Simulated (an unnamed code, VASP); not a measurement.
# CrO2: VASP beside the unnamed code

One calculation is typed for both programs; each brings its own data sets. How far apart do they land? The cell is taken from a series of runs on this material, whose earlier steps may have relaxed, scaled, displaced or heated it; both programs get it as it stands.

Main program and level: unnamed code; plane waves, with VASP 6.6.1 beside it; PBE.

### Step 1. The starting structure

Symmetry: P4_2/mnm, No. 136, tetragonal system. Conventional cell: a = 4.421 Å, b = 4.421 Å, c = 2.917 Å, α = 90.00°, β = 90.00°, γ = 90.00°. Cr has 6 O at 1.88 to 1.92 Å nearest. O has 3 Cr at 1.88 to 1.92 Å nearest. Farther neighbours and most contacts between anions are not listed.

### Step 2. The unnamed code: single point, PBE

The unnamed code runs on its default PAW (the set named soft_2) files.

A single point takes one fixed geometry, so differences don't come from the geometry; what else differs is listed under the comparison.

Input file input.yaml:

```yaml
crystal:
  lattice:
    - [4.421, 0.0, 0.0]
    - [0.0, 4.421, 0.0]
    - [0.0, 0.0, 2.917]
  atoms:
    - { symbol: Cr, position: [0.5, 0.5, 0.5], spin: 3.0 }
    - { symbol: Cr, position: [0.0, 0.0, 0.0], spin: 3.0 }
    - { symbol: O, position: [0.801, 0.199, 0.5] }
    - { symbol: O, position: [0.699, 0.699, 0.0] }
    - { symbol: O, position: [0.199, 0.801, 0.5] }
    - { symbol: O, position: [0.301, 0.301, 0.0] }
magnetization:
  spin_polarized: true
kpoints:
  mp_grid: { grid: [5, 5, 8] }
scf:
  occupations: { method: fermi_dirac, width: 0.05 }
hamiltonian:
  xc: pbe
  pseudopotentials: { kind: paw }
output:
  optics:
    e_range: [0, 20]
    de: 0.05
    sigma: 0.1
    nscf_kmesh: { grid: [6, 6, 8] }
    bands: { spectra_wanted_up_to: 20 }
```

Command:

```console
> dft run input.yaml --threads 4 --pin off --max-ram 8192MiB --backend cpu --events-out ev --progress --plain --runs-dir out
```

Numbers of over 12 decimals in the logs are rounded to 6 here.

What it wrote:

```text
Engine: dft, x86_64-unknown-linux-gnu
Pseudopotentials: kind: paw
Pseudopotential: Cr, paw, valence charge 14, recommended cutoff 420 eV (normal), Cr.paw
Pseudopotential: O, paw, valence charge 6, recommended cutoff 420 eV (normal), O.paw
Functional definition: PBE
  parameter kappa = 0.804
  parameter beta = 0.066725
  exchange = pbe_x(kappa = kappa, mu = beta*pi^2/3)
  correlation = pbe_c(beta = beta)
Crystal: 6 atoms, lattice volume = 57.013 Å³
Basis set: ecut = 420 eV, 1121 PW (Γ)
Bands: 35, of which v1, the nominal top of the filled ones, is band 26 counted from 1 (25 counted from 0)
Symmetry: 16 space group operations
Space group: P42/mnm (ITA 136), of the structure as read, at distance tolerance 3.8e-5 Å
Magnetic group: BNS 136.495 (UNI 1155), of the structure as read, at distance tolerance 3.8e-5 Å
k-points: 30 of 200
Non-local potential: Cr, projectors of the file, l = 0: 3, l = 1: 2, l = 2: 3, l = 3: 1
Non-local potential: O, projectors of the file, l = 0: 2, l = 1: 2, l = 2: 1
PAW form: soft (Blöchl's): semilocal exchange-correlation on the pseudo side does not see the compensation charge
PAW one-centre angular grid: Cr, 590 points (default); XC on 64 Gauss nodes
PAW one-centre angular grid: O, 110 points (default); XC on 64 Gauss nodes
Initial density: superposition of atomic densities (chi_scale 0.1, normalization cell, long waves kept (reshape's long-wave potential 0.00 eV rms))
Starting moments: Σ|m| = 6 μB on 2 of 6 sites
Initial wavefunctions: pseudopotential atomic-orbital guess
Functional: x = pbe(κ = 0.804, μ = 0.219515), c = pbe(β = 0.066725)
SCF iter   1: F=—  HF=-9027.572109 eV  |F-HF|=—  |Δ(HF+E_count)|=         —  Δρ=6.09e-2 (↑6.09e-2 ↓3.98e-2)  dr2=2.89e0  dr2_m=6.29e-1  M=4.000 μB ∫|m|=4.442 μB  β_m=0.30  ethr=3.10e-3  ⟨swp⟩=5.2  Hψ=6875  notcnv=0  defer=5
Mixer restart at iter 1: flushing history
preconditioner: auto → Kerker (q_TF=auto, 2.687 Å⁻¹)  [metal: Δε(μ)=0.048 eV  Ē_g=10.728 eV  σ=0.050 eV  W_gap=0.23  n_scr=18 (ndim 8)  ℏωp=29.5 eV  f_vac=0.000  D(μ)=2.02/eV (n_scr^D=10)]
spin=Collinear: Kerker preconditioning applied to the charge; magnetization (m = ρ↑ − ρ↓) channel mixes plain (no charge-response kernel on spin).
SCF iter   2: F=—  HF=-9027.035558 eV  |F-HF|=—  |Δ(HF+E_count)|=   5.37e-1  Δρ=3.72e-2 (↑3.72e-2 ↓2.67e-2)  dr2=8.74e-1  dr2_m=2.77e-1  M=4.000 μB ∫|m|=4.518 μB  β_m=0.50  ethr=3.10e-3  ⟨swp⟩=2.0  Hψ=3187  notcnv=0  defer=59
SCF iter   3: F=—  HF=-9026.781033 eV  |F-HF|=—  |Δ(HF+E_count)|=   2.55e-1  Δρ=1.11e-2 (↑1.11e-2 ↓9.49e-3)  dr2=9.01e-2  dr2_m=1.76e-2  M=4.000 μB ∫|m|=4.587 μB  β_m=0.63  ethr=1.68e-3  ⟨swp⟩=2.4  Hψ=3455  notcnv=0  defer=59
SCF iter   4: F=—  HF=-9026.780762 eV  |F-HF|=—  |Δ(HF+E_count)|=   2.72e-4  Δρ=2.89e-3 (↑2.89e-3 ↓2.13e-3)  dr2=8.60e-3  dr2_m=1.10e-3  M=4.000 μB ∫|m|=4.616 μB  β_m=0.82  ethr=1.73e-4  ⟨swp⟩=3.0  Hψ=4310  notcnv=0  defer=59
SCF iter   5: F=—  HF=-9026.785527 eV  |F-HF|=—  |Δ(HF+E_count)|=   4.77e-3  Δρ=8.57e-4 (↑8.57e-4 ↓8.02e-4)  dr2=2.26e-3  dr2_m=6.32e-6  M=4.000 μB ∫|m|=4.617 μB  β_m=0.91  ethr=1.65e-5  ⟨swp⟩=2.0  Hψ=3378  notcnv=0  defer=59
SCF iter   6: F=—  HF=-9026.785899 eV  |F-HF|=—  |Δ(HF+E_count)|=   3.72e-4  Δρ=4.35e-4 (↑4.35e-4 ↓3.84e-4)  dr2=3.86e-4  dr2_m=3.88e-6  M=4.000 μB ∫|m|=4.615 μB  β_m=0.95  ethr=4.35e-6  ⟨swp⟩=2.5  Hψ=3084  notcnv=0  defer=59
SCF iter   7: F=—  HF=-9026.786070 eV  |F-HF|=—  |Δ(HF+E_count)|=   1.71e-4  Δρ=3.39e-4 (↑3.39e-4 ↓1.83e-4)  dr2=1.23e-4  dr2_m=4.27e-6  M=4.000 μB ∫|m|=4.613 μB  β_m=0.98  ethr=7.42e-7  ⟨swp⟩=2.0  Hψ=3111  notcnv=0  defer=59
SCF iter   8: F=—  HF=-9026.786076 eV  |F-HF|=—  |Δ(HF+E_count)|=   5.76e-6  Δρ=1.04e-4 (↑1.04e-4 ↓7.85e-5)  dr2=1.79e-5  dr2_m=1.60e-7  M=4.000 μB ∫|m|=4.614 μB  β_m=0.99  ethr=2.37e-7  ⟨swp⟩=2.6  Hψ=3645  notcnv=0  defer=59
SCF iter   9: F=—  HF=-9026.786077 eV  |F-HF|=—  |Δ(HF+E_count)|=   1.31e-6  Δρ=2.78e-5 (↑2.78e-5 ↓2.41e-5)  dr2=1.56e-6  dr2_m=1.12e-8  M=4.000 μB ∫|m|=4.614 μB  β_m=0.99  ethr=3.43e-8  ⟨swp⟩=1.8  Hψ=2454  notcnv=0  defer=59
SCF iter  10: F=—  HF=-9026.786078 eV  |F-HF|=—  |Δ(HF+E_count)|=   1.75e-7  Δρ=2.94e-6 (↑2.94e-6 ↓2.45e-6)  dr2=1.63e-8  dr2_m=1.42e-10  M=4.000 μB ∫|m|=4.613 μB  β_m=1.00  ethr=2.99e-9  ⟨swp⟩=2.2  Hψ=2914  notcnv=0  defer=59
SCF iter  11: F=—  HF=-9026.786078 eV  |F-HF|=—  |Δ(HF+E_count)|=   1.07e-8  Δρ=9.61e-7 (↑9.61e-7 ↓6.62e-7)  dr2=1.26e-9  dr2_m=2.72e-11  M=4.000 μB ∫|m|=4.614 μB  β_m=1.00  ethr=3.14e-11  ⟨swp⟩=2.0  Hψ=2937  notcnv=0  defer=59
SCF iter  12: F=—  HF=-9026.786078 eV  |F-HF|=—  |Δ(HF+E_count)|=  6.15e-10  Δρ=1.92e-7 (↑1.92e-7 ↓1.18e-7)  dr2=3.65e-11  dr2_m=3.87e-12  M=4.000 μB ∫|m|=4.614 μB  β_m=1.00  ethr=2.43e-12  ⟨swp⟩=2.2  Hψ=3158  notcnv=0  defer=59
SCF iter  13: F=—  HF=-9026.786078 eV  |F-HF|=—  |Δ(HF+E_count)|=  2.73e-11  Δρ=5.37e-8 (↑5.37e-8 ↓1.97e-8)  dr2=1.52e-12  dr2_m=3.52e-13  M=4.000 μB ∫|m|=4.614 μB  β_m=1.00  ethr=1.00e-12  ⟨swp⟩=1.0  Hψ=2100  notcnv=0  defer=59
SCF iter  14: F=-9026.786078 eV  HF=-9026.786078 eV  |F-HF|=3.64e-12  |Δ(HF+E_count)|=  1.82e-12  Δρ=3.46e-8 (↑3.46e-8 ↓3.35e-8)  dr2=2.67e-12  dr2_m=6.42e-15  M=4.000 μB ∫|m|=4.614 μB  ethr=1.00e-12  ⟨swp⟩=6.3  Hψ=5401  notcnv=0
SCF 1 converged in 14 iterations: F = -9026.786078 eV  dr2 = 2.67e-12
  greatest PAW one-centre occupation: 1.000 electrons in one spin orbital (limit 2), on the Cr atom at site 1 (counted from 0), in its partial waves of l = 0
NSCF: frozen V_eff on 50 k-points
output.optics: what the bands over the 63 summed would add to eps1, eps2 and the energy-loss function is held between a lower and an upper bound (7 Lanczos steps). eps1, eps2 and their loss function (loss_summed_bands) are given on every row as the summed bands alone make them. Along an axis, on a row where the two bounds hold the loss function to about 1 % of the greater of itself and 0.5 % of |1/eps|, its cell (loss_completed) is given, with the completed eps1 and eps2 that it is formed of (a cell that is left empty reads nan in the table and null in the record). The two bounds hold it so along every axis on all 400 rows up to 20.000 eV. [rest of the remark cut]
SCF converged after 14 iterations
Magnetization: 4.0000 μB (28.0000 up, 24.0000 down)
Absolute magnetization: 4.6139 μB (∫|ρ↑−ρ↓|, with the PAW one-centre terms)
Spin contamination: 0.1109 ħ² per cell (⟨S²⟩ above its minimum at these occupations)
Per-site moments (μB) at R_I (Å): [(1.724077, 0.776294), (1.724077, 0.776294), (-0.063558, 0.776294), (-0.063558, 0.776294), (-0.063558, 0.776294), (-0.063558, 0.776294)]
Free energy (F): -9026.786078 eV
Harris-Foulkes:  -9026.786078 eV  (|F-HF|=3.64e-12)
Internal energy: -9026.772602 eV  (E = F + TS)
E sigma→0 (E₀):  -9026.779340 eV
Entropy (-TS):   -0.013476 eV (-2.246 meV/atom)
Fermi energy:    10.793769 eV
--- Per-component energies (eV) ---
  E_band       = -504.205771
  E_kinetic    = 1377.256855
  E_local      = -4410.719573  (includes V_loc(G=0)·N_el)
  E_nonlocal   = 345.783647
  E_hartree    = 1761.779180
  E_xc         = -571.860625
  E_vxc        = -729.496958  (∫ρ·V_xc dr)
  E_paw        = -3016.880552  (= ΣΔE_a)
  E_vpaw       = -610.599084  (= ΣTr[D̂ρ^β])
  E_aug_tail   = 0.010918  (compensation charges beyond the density's cutoff)
  E_ewald      = -4512.142452
  E_smearing   = -0.013476  (= −TS)
  E_closure    = 0.000000  (closes the sum)
  Σ components = -9026.786078   (vs F -9026.786078, Δ=0.00e0)
--- Band table (eV; the first three rows and the last of 60) ---
  k-point 0 ↑: bands = [... 22 lower, 9.5292, 9.5357, 9.5357, 9.5962, 9.6457, 9.6457, 10.1302, 11.9652, ... 5 higher]
  k-point 1 ↑: bands = [... 22 lower, 8.7112, 9.5575, 9.7282, 9.7958, 9.9242, 10.3799, 10.3799, 11.9211, ... 5 higher]
  k-point 2 ↑: bands = [... 22 lower, 7.8305, 9.0253, 9.8525, 9.9764, 10.1545, 11.0024, 11.0024, 11.6708, ... 5 higher]
  k-point 29 ↓: bands = [... 22 lower, 8.9900, 9.0763, 11.8204, 12.1392, 12.7232, 12.9909, 12.9982, 13.0675, ... 5 higher]
```

Run time: 5.2 min. Hardware: 4 threads of AMD EPYC (Zen 3), shared host; peak memory 1.7 GiB.

The column dr2 measures how far the density is from self-consistency, as an energy; F and HF (Harris–Foulkes) agree once it is small.

### Step 3. VASP: single point, PBE

The same cell, functional, mesh and smearing now go to VASP, with its own data sets.

Lines of VASP's logs that name or quote its potential files are left out.

Input file INCAR:

```
SYSTEM = CrO2
PREC = Accurate
ENCUT = 520
EDIFF = 1E-06
NELM = 200
ISMEAR = -1
SIGMA = 0.05
LREAL = .FALSE.
ALGO = Normal
GGA = PE
NBANDS = 35
ISPIN = 2
MAGMOM = 1.72 1.72 -0.06 -0.06 -0.06 -0.06
LASPH = .TRUE.
LMAXMIX = 4
LORBIT = 11
LWAVE = .FALSE.
LCHARG = .FALSE.
ISIF = 2
GGA_COMPAT = .FALSE.
KPAR = 2
```

Input file POSCAR:

```
CrO2
1.0
    4.4210000000      0.0000000000      0.0000000000
    0.0000000000      4.4210000000      0.0000000000
    0.0000000000      0.0000000000      2.9170000000
Cr O
2 4
Direct
    0.5000000000      0.5000000000      0.5000000000
    0.0000000000      0.0000000000      1.0000000000
    0.8010000000      0.1990000000      0.5000000000
    0.6990000000      0.6990000000      1.0000000000
    0.1990000000      0.8010000000      0.5000000000
    0.3010000000      0.3010000000      1.0000000000
```

Input file KPOINTS:

```
Automatic mesh
0
Gamma
5 5 8
0 0 0
```

Potentials, in the order of the species: Cr_pv and O (PBE family, release 64).

Command:

```console
> mpirun -np 2 vasp_std
```

What it wrote:

```text
[banner, memory and clock lines left out]
running    2 mpi-ranks, on    1 nodes
 distrk:  each k-point on    1 cores,    2 groups
 distr:  one band on    1 cores,    1 groups

 POSCAR found type information on POSCAR CrO
 POSCAR found :  2 types and       6 ions
 LDA part: xc-table for (Slater+PW92), standard interpolation
 POSCAR, INCAR and KPOINTS ok, starting setup
 FFT: planning ... GRIDC
 FFT: planning ... GRID_SOFT
 FFT: planning ... GRID
 WAVECAR not read
 entering main loop
       N       E                     dE             d eps       ncg     rms          rms(c)
DAV:   1     0.591565157566E+03    0.59157E+03   -0.25910E+04  4200   0.153E+03
DAV:   2    -0.141659481186E+02   -0.60573E+03   -0.55514E+03  4487   0.466E+02
DAV:   3    -0.652847549806E+02   -0.51119E+02   -0.50188E+02  4496   0.148E+02
DAV:   4    -0.662341160128E+02   -0.94936E+00   -0.94629E+00  4693   0.206E+01
DAV:   5    -0.662583867904E+02   -0.24271E-01   -0.24244E-01  5571   0.296E+00    0.413E+01
DAV:   6    -0.581409240880E+02    0.81175E+01   -0.87281E+01  4984   0.880E+01    0.387E+01
DAV:   7    -0.527588264071E+02    0.53821E+01   -0.63406E+01  4839   0.881E+01    0.186E+01
DAV:   8    -0.506928673031E+02    0.20660E+01   -0.52238E+00  4755   0.204E+01    0.672E+00
DAV:   9    -0.503231030757E+02    0.36976E+00   -0.91836E-01  5443   0.980E+00    0.233E+00
DAV:  10    -0.503416976556E+02   -0.18595E-01   -0.16203E-01  4427   0.316E+00    0.151E+00
DAV:  11    -0.503433278086E+02   -0.16302E-02   -0.25017E-02  4425   0.175E+00    0.648E-01
DAV:  12    -0.503410320097E+02    0.22958E-02   -0.42977E-03  5027   0.686E-01    0.275E-01
DAV:  13    -0.503406448603E+02    0.38715E-03   -0.10449E-03  5133   0.378E-01    0.764E-02
DAV:  14    -0.503406296991E+02    0.15161E-04   -0.19783E-04  4473   0.993E-02    0.473E-02
DAV:  15    -0.503406237848E+02    0.59143E-05   -0.28005E-05  4508   0.480E-02    0.197E-02
DAV:  16    -0.503406208092E+02    0.29756E-05   -0.12640E-05  4437   0.190E-02    0.960E-03
DAV:  17    -0.503406205908E+02    0.21839E-06   -0.74036E-07  2298   0.960E-03
   1 F= -.50340621E+02 E0= -.50333816E+02  d E =-.136085E-01  mag=     4.0000
```

Parts of OUTCAR (step 3):

```text
ion  position               nearest neighbor table
   1  0.500  0.500  0.500-   3 1.88   5 1.88   4 1.92   6 1.92   4 1.92   6 1.92
   2  0.000  0.000  0.000-   4 1.88   6 1.88   5 1.92   3 1.92   3 1.92   5 1.92
   3  0.801  0.199  0.500-   1 1.88   2 1.92   2 1.92
   4  0.699  0.699  0.000-   2 1.88   1 1.92   1 1.92
   5  0.199  0.801  0.500-   1 1.88   2 1.92   2 1.92
   6  0.301  0.301  0.000-   2 1.88   1 1.92   1 1.92

  LATTYP: Found a simple tetragonal cell.
 ALAT       =     4.4210000000
 C/A-ratio  =     0.6598054739

 Subroutine GETGRP returns: Found 16 space group operations
 (whereof  8 operations were pure point group operations)

The static configuration has the point symmetry D_2h.
 The point group associated with its full space group is D_4h.

 Found     30 irreducible k-points:

   k-points           NKPTS =     30   k-points in BZ     NKDIM =     30   number of bands    NBANDS=     35

   dimension x,y,z NGX =    36 NGY =   36 NGZ =   24
   dimension x,y,z NGXF=    72 NGYF=   72 NGZF=   48

   ENCUT  =  520.0 eV  38.22 Ry    6.18 a.u.   8.22  8.22  5.42*2*pi/ulx,y,z

   NELECT =      48.0000    total number of electrons

 k-points in reciprocal lattice and weights: Automatic mesh
   0.00000000  0.00000000  0.00000000       0.005
   0.20000000  0.00000000  0.00000000       0.020
   0.40000000  0.00000000  0.00000000       0.020
   0.20000000  0.20000000  0.00000000       0.020
   0.40000000  0.20000000  0.00000000       0.040
   0.40000000  0.40000000  0.00000000       0.020
   0.00000000  0.00000000  0.12500000       0.010
   0.20000000  0.00000000  0.12500000       0.040
   0.40000000  0.00000000  0.12500000       0.040
[...]
0.40000000  0.20000000  0.50000000       0.040
   0.40000000  0.40000000  0.50000000       0.020

 average (electrostatic) potential at core
       1 -71.8145       2 -71.8145       3 -69.7675       4 -69.7675       5 -69.7675
       6 -69.7675

 E-fermi :   5.6816

 spin component 1
 k-point     1 :       0.0000    0.0000    0.0000
  band No.  band energies     occupation
    ...
     23       4.4588      1.00000
     24       4.4864      1.00000
     25       4.5257      1.00000
     26       4.5257      1.00000
     27       5.0572      1.00000
     28       6.8280      0.00000
     29       6.8793      0.00000
     30       9.3891      0.00000
     31       9.3891      0.00000
     32      10.3666      0.00000
    ...

 k-point     2 :       0.2000    0.0000    0.0000
  band No.  band energies     occupation
    ...
     23       4.7677      1.00000
     24       4.7694      1.00000
     25       4.8409      1.00000
     26       5.0656      1.00000
     27       5.1825      0.99995
     28       6.7116      0.00000
     29       7.3741      0.00000
     30       9.2609      0.00000
     31       9.3006      0.00000
     32      10.2053      0.00000
    ...

 k-point     3 :       0.4000    0.0000    0.0000
  band No.  band energies     occupation
    ...
     22       4.3078      1.00000
     23       4.7416      1.00000
     24       4.8951      1.00000
     25       5.2306      0.99988
     26       5.4191      0.99477
     27       5.7266      0.28888
     28       6.2816      0.00001
     29       8.4783      0.00000
     30       9.0746      0.00000
     31       9.1189      0.00000
    ...

 k-point     4 :       0.2000    0.2000    0.0000
  band No.  band energies     occupation
    ...
     23       4.5339      1.00000
     24       4.6033      1.00000
     25       4.8937      1.00000
     26       5.3740      0.99787
     27       5.5906      0.86046
     28       6.6682      0.00000
     29       7.6022      0.00000
     30       9.0944      0.00000
     31       9.3815      0.00000
     32       9.9624      0.00000
    ...

 k-point     5 :       0.4000    0.2000    0.0000
  band No.  band energies     occupation
    ...
     22       3.9524      1.00000
     23       4.5591      1.00000
     24       4.8323      1.00000
     25       4.8781      1.00000
     26       5.3357      0.99901
     27       6.0632      0.00048
     28       6.4469      0.00000
     29       8.3593      0.00000
     30       9.0924      0.00000
     31       9.2742      0.00000
    ...

 k-point     6 :       0.4000    0.4000    0.0000
  band No.  band energies     occupation
    ...
     22       3.6945      1.00000
     23       4.1502      1.00000
     24       4.5456      1.00000
     25       4.5478      1.00000
     26       4.8907      1.00000
     27       6.4495      0.00000
     28       6.5775      0.00000
     29       8.3511      0.00000
     30       8.7406      0.00000
     31       9.2676      0.00000
    ...

  Total        1.1746610      1.1746610      0.8961369     -0.0000000      0.0000000      0.0000000
  in kB       33.0100103     33.0100103     25.1830020     -0.0000000      0.0000000      0.0000000
  external PRESSURE =      30.4010075 kB  Pullay stress =       0.0000000 kB

  energy-cutoff  :      520.00
  volume of cell :       57.01
      direct lattice vectors                 reciprocal lattice vectors
     4.421000000  0.000000000  0.000000000     0.226193169  0.000000000  0.000000000
     0.000000000  4.421000000  0.000000000     0.000000000  0.226193169  0.000000000
     0.000000000  0.000000000  2.917000000     0.000000000  0.000000000  0.342817964

 POSITION                                       TOTAL-FORCE (eV/Angst)
 -----------------------------------------------------------------------------------
      2.21050      2.21050      1.45850         0.000000      0.000000      0.000000
      0.00000      0.00000      0.00000         0.000000      0.000000      0.000000
      3.54122      0.87978      1.45850         0.183505     -0.183505      0.000000
      3.09028      3.09028      0.00000        -0.183505     -0.183505      0.000000
      0.87978      3.54122      1.45850        -0.183505      0.183505     -0.000000
      1.33072      1.33072      0.00000         0.183505      0.183505     -0.000000
 -----------------------------------------------------------------------------------
    total drift:                                0.000000      0.000000      0.000000

  FREE ENERGIE OF THE ION-ELECTRON SYSTEM (eV)
  ---------------------------------------------------
  free  energy   TOTEN  =       -50.3406205908 eV

  energy  without entropy=      -50.3270121284  energy(sigma->0) =      -50.33381636

 total charge
# of ion       s       p       d       tot
------------------------------------------
    1        0.366   6.464   4.028  10.858
    2        0.366   6.464   4.028  10.858
    3        1.572   3.464   0.000   5.036
    4        1.572   3.464   0.000   5.036
    5        1.572   3.464   0.000   5.036
    6        1.572   3.464   0.000   5.036
--------------------------------------------------
tot          7.020  26.783   8.056  41.860

 magnetization (x)
# of ion       s       p       d       tot
------------------------------------------
    1        0.024   0.032   2.040   2.096
    2        0.024   0.032   2.040   2.096
    3       -0.003  -0.070   0.000  -0.073
    4       -0.003  -0.070   0.000  -0.073
    5       -0.003  -0.070   0.000  -0.073
    6       -0.003  -0.070   0.000  -0.073
--------------------------------------------------
tot          0.038  -0.218   4.080   3.899

[... 6 further parts left out ...]
```

Oxides and halides of Cr are often magnetic insulators, and a metal at this level, without U or exact exchange, may be an artefact.

### Step 4. Differences

Known differences besides the potentials themselves: VASP starts from the moments at which the unnamed code ended; the data sets hold 52 valence electrons in the unnamed code (on its default PAW (the set named soft_2) files) and 48 in VASP; the cutoff is 420 eV in the unnamed code and 520 eV in VASP; site moments are counted in spheres of each program's own size. Total energies have different zeros and are not compared.

The two programs side by side:

| quantity | unnamed code | VASP | difference |
| --- | --- | --- | --- |
| total moment (μB) | 4.00 | 4.00 | 0.00 |
| moment on Cr1 (μB) | 1.72 | 2.10 | -0.37 |
| moment on Cr2 (μB) | 1.72 | 2.10 | -0.37 |
| moment on O3 (μB) | -0.06 | -0.07 | +0.01 |
| moment on O4 (μB) | -0.06 | -0.07 | +0.01 |
| moment on O5 (μB) | -0.06 | -0.07 | +0.01 |
| moment on O6 (μB) | -0.06 | -0.07 | +0.01 |

### Step 5. Results

```
difference in total moment (single point, PBE) : 0 μB
```

What this shows: The difference in total moment is 0 μB (single point, PBE). The data sets hold unlike numbers of valence electrons (52 in the unnamed code and 48 in VASP), so part of the differences may come from the potentials. Such differences can come from data sets, numerical settings and the points named under the comparisons, not from the functional's error against experiment.

[Lines on the potential files, build, host, timing and source positions are cut from VASP's logs without a mark.]

[Logs are printed without paths, hosts, clocks, repeated set-up lines and the standing remarks that a program may print on its own settings, such as how far it seeks lower states.]

[Hosts, paths, dates, database ids (printed as entryN), source tags and the programs' standing remarks are cut or masked in the printed files.]

[VASP runs that did not converge can be left out without a line of their own.]
